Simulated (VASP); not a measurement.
# Shielding tensors and field gradients of GaP

What are the shielding tensors of GaP? The cell is of the zinc-blende type, one of the forms listed for this formula. The start is a cell from a database of measured crystal structures.

Main program and level: VASP 6.6.1; PBE; plane waves and PAW (Ga_d, P), in the first sound run; inputs show where later runs differ.

### 1. Set-up

The structure is cubic, space group F-43m (No. 216). The conventional cell has a = 5.451 Å, b = 5.451 Å, c = 5.451 Å, α = 90.00°, β = 90.00°, γ = 90.00°. Nearest to Ga lie 4 P at 2.36 Å. Nearest to P lie 4 Ga at 2.36 Å. Farther neighbours are not listed.

Structure file:

```xyz
2
Lattice="0.0000 2.7252 2.7252 2.7252 0.0000 2.7252 2.7252 2.7252 0.0000" Properties=species:S:1:pos:R:3 pbc="T T T"
Ga    0.0000    0.0000    0.0000
P     4.0879    4.0879    4.0879
```

### 2. Ground state

A ground-state run shows first whether the cell has a gap, which the response steps need; its size sets how fine their mesh has to be.

INCAR reads:

```
SYSTEM = GaP
PREC = Accurate
ENCUT = 400
EDIFF = 1E-07
NELM = 100
ISMEAR = 0
SIGMA = 0.01
LREAL = .FALSE.
ALGO = Normal
GGA = PE
NBANDS = 15
LORBIT = 11
LWAVE = .FALSE.
LCHARG = .FALSE.
KPAR = 2
```

POSCAR reads:

```
GaP
1.0
    0.0000000000      2.7252500000      2.7252500000
    2.7252500000      0.0000000000      2.7252500000
    2.7252500000      2.7252500000      0.0000000000
Ga P
1 1
Direct
    0.0000000000      0.0000000000      0.0000000000
    0.7500000000      0.7500000000      0.7500000000
```

KPOINTS reads:

```
Automatic mesh
0
Gamma
6 6 6
0 0 0
```

PAW data sets: Ga_d and P (PBE family, release 64).

Launch:

```console
$ mpirun -np 2 vasp_std
```

Log:

```text
[banner, memory and clock lines left out]
running    2 mpi-ranks, on    1 nodes
 distrk:  each k-point on    1 cores,    2 groups
 distr:  one band on    1 cores,    1 groups

 POSCAR found type information on POSCAR GaP
 POSCAR found :  2 types and       2 ions
 LDA part: xc-table for (Slater+PW92), standard interpolation
 POSCAR, INCAR and KPOINTS ok, starting setup
 FFT: planning ... GRIDC
 FFT: planning ... GRID_SOFT
 FFT: planning ... GRID
 WAVECAR not read
 entering main loop
       N       E                     dE             d eps       ncg     rms          rms(c)
DAV:   1     0.722083651170E+02    0.72208E+02   -0.80871E+03   480   0.153E+03
DAV:   2    -0.410687813864E+01   -0.76315E+02   -0.73294E+02   550   0.276E+02
DAV:   3    -0.929245304796E+01   -0.51856E+01   -0.51705E+01   606   0.634E+01
DAV:   4    -0.937267607506E+01   -0.80223E-01   -0.80199E-01   610   0.847E+00
DAV:   5    -0.937429835678E+01   -0.16223E-02   -0.16222E-02   621   0.101E+00    0.425E+00
DAV:   6    -0.912509803410E+01    0.24920E+00   -0.40224E-01   734   0.111E+01    0.281E+00
DAV:   7    -0.909790269284E+01    0.27195E-01   -0.10159E-01   623   0.220E+00    0.113E+00
DAV:   8    -0.909823414046E+01   -0.33145E-03   -0.14323E-02   600   0.155E+00    0.181E-01
DAV:   9    -0.909862616159E+01   -0.39202E-03   -0.14499E-03   610   0.574E-01    0.848E-02
DAV:  10    -0.909869659371E+01   -0.70432E-04   -0.11296E-04   723   0.114E-01    0.401E-02
DAV:  11    -0.909877002069E+01   -0.73427E-04   -0.10265E-04   550   0.890E-02    0.505E-03
DAV:  12    -0.909876964097E+01    0.37972E-06   -0.31341E-06   602   0.241E-02    0.298E-03
DAV:  13    -0.909876998504E+01   -0.34407E-06   -0.96450E-07   634   0.830E-03    0.196E-03
DAV:  14    -0.909876999457E+01   -0.95256E-08   -0.29399E-08   422   0.159E-03
   1 F= -.90987700E+01 E0= -.90987700E+01  d E =-.165422E-11
```

It took 9.2 s on 2 MPI ranks of AMD EPYC 7R43, shared host; peak memory 0.21 GiB; 17 s of CPU time.

The logs omit lines about the potential files and the build; timing stands in the text.

Parts of OUTCAR (step 2):

```text
ion  position               nearest neighbor table
   1  0.000  0.000  0.000-   2 2.36   2 2.36   2 2.36   2 2.36
   2  0.750  0.750  0.750-   1 2.36   1 2.36   1 2.36   1 2.36

  LATTYP: Found a face centered cubic cell.
 ALAT       =     5.4505000000

 Subroutine GETGRP returns: Found 24 space group operations
 (whereof 24 operations were pure point group operations)

The static configuration has the point symmetry T_d .

 Found     16 irreducible k-points:

   k-points           NKPTS =     16   k-points in BZ     NKDIM =     16   number of bands    NBANDS=     15

   dimension x,y,z NGX =    28 NGY =   28 NGZ =   28
   dimension x,y,z NGXF=    56 NGYF=   56 NGZF=   56

   ENCUT  =  400.0 eV  29.40 Ry    5.42 a.u.   6.29  6.29  6.29*2*pi/ulx,y,z

   NELECT =      18.0000    total number of electrons

 k-points in reciprocal lattice and weights: Automatic mesh
   0.00000000  0.00000000  0.00000000       0.005
   0.16666667  0.00000000  0.00000000       0.037
   0.33333333  0.00000000  0.00000000       0.037
   0.50000000  0.00000000  0.00000000       0.019
   0.16666667  0.16666667  0.00000000       0.028
   0.33333333  0.16666667  0.00000000       0.111
   0.50000000  0.16666667  0.00000000       0.111
  -0.33333333  0.16666667  0.00000000       0.111
  -0.16666667  0.16666667  0.00000000       0.056
[...]
-0.33333333  0.33333333  0.16666667       0.111
  -0.33333333  0.50000000  0.16666667       0.056

 average (electrostatic) potential at core
       1 -65.3836       2 -83.3894

 E-fermi :   4.7014

 k-point     1 :       0.0000    0.0000    0.0000
  band No.  band energies     occupation
    ...
      5      -9.8000      2.00000
      6      -7.8356      2.00000
      7       4.6594      2.00000
      8       4.6594      2.00000
      9       4.6594      2.00000
     10       6.4817      0.00000
     11       8.5407      0.00000
     12       8.5407      0.00000
     13       8.5407      0.00000
     14      13.4618      0.00000
    ...

 k-point     2 :       0.1667    0.0000    0.0000
  band No.  band energies     occupation
    ...
      5      -9.8000      2.00000
      6      -7.4793      2.00000
      7       2.2703      2.00000
      8       4.2882      2.00000
      9       4.2882      2.00000
     10       7.0680      0.00000
     11       9.0904      0.00000
     12       9.0904      0.00000
     13       9.6872      0.00000
     14      13.6234      0.00000
    ...

 k-point     3 :       0.3333    0.0000    0.0000
  band No.  band energies     occupation
    ...
      5      -9.7967      2.00000
      6      -6.5318      2.00000
      7      -0.5505      2.00000
      8       3.7522      2.00000
      9       3.7522      2.00000
     10       6.5526      0.00000
     11       9.4686      0.00000
     12       9.4686      0.00000
     13      12.2602      0.00000
     14      14.3029      0.00000
    ...

  Total        0.5837775      0.5837775      0.5837775     -0.0000000      0.0000000      0.0000000
  in kB       23.1051545     23.1051545     23.1051545     -0.0000000      0.0000000      0.0000000
  external PRESSURE =      23.1051545 kB  Pullay stress =       0.0000000 kB

  energy-cutoff  :      400.00
  volume of cell :       40.48
      direct lattice vectors                 reciprocal lattice vectors
     0.000000000  2.725250000  2.725250000    -0.183469406  0.183469406  0.183469406
     2.725250000  0.000000000  2.725250000     0.183469406 -0.183469406  0.183469406
     2.725250000  2.725250000  0.000000000     0.183469406  0.183469406 -0.183469406

 POSITION                                       TOTAL-FORCE (eV/Angst)
 -----------------------------------------------------------------------------------
      0.00000      0.00000      0.00000        -0.000000     -0.000000     -0.000000
      4.08788      4.08788      4.08788         0.000000      0.000000      0.000000
 -----------------------------------------------------------------------------------
    total drift:                               -0.000002     -0.000002     -0.000002

  FREE ENERGIE OF THE ION-ELECTRON SYSTEM (eV)
  ---------------------------------------------------
  free  energy   TOTEN  =        -9.0987699946 eV

  energy  without entropy=       -9.0987699946  energy(sigma->0) =       -9.09876999

 total charge
# of ion       s       p       d       tot
------------------------------------------
    1        0.860   0.851  10.012  11.723
    2        1.019   1.528   0.000   2.547
--------------------------------------------------
tot          1.879   2.378  10.012  14.269

[... 3 further parts left out ...]
```

The gap is read on the k-mesh alone, so it is an upper bound where the band edges lie off the mesh.

This step gave:

* free energy (TOTEN): -9.099 eV
* Fermi energy: 4.701 eV
* pressure: 2.311 GPa
* gap on the k-mesh: 1.648 eV
* least direct gap on the k-mesh: 1.822 eV

The cell has a gap of 1.65 eV on this mesh and a pressure of +2.3 GPa, which holds the misfit of the given cell and coordinates with this functional, and any error of cutoff, mesh and data sets. Spin-orbit coupling is left out, which can shift or reorder these edges.

(Continued in part 2 of 3.)

[Lines on the potential files, build, host, timing and source positions are cut from VASP's logs without a mark.]

[Logs are printed without paths, hosts, clocks, repeated set-up lines and the standing remarks that a program may print on its own settings, such as how far it seeks lower states.]

[Hosts, paths, dates, database ids (printed as entryN), source tags and the programs' standing remarks are cut or masked in the printed files.]
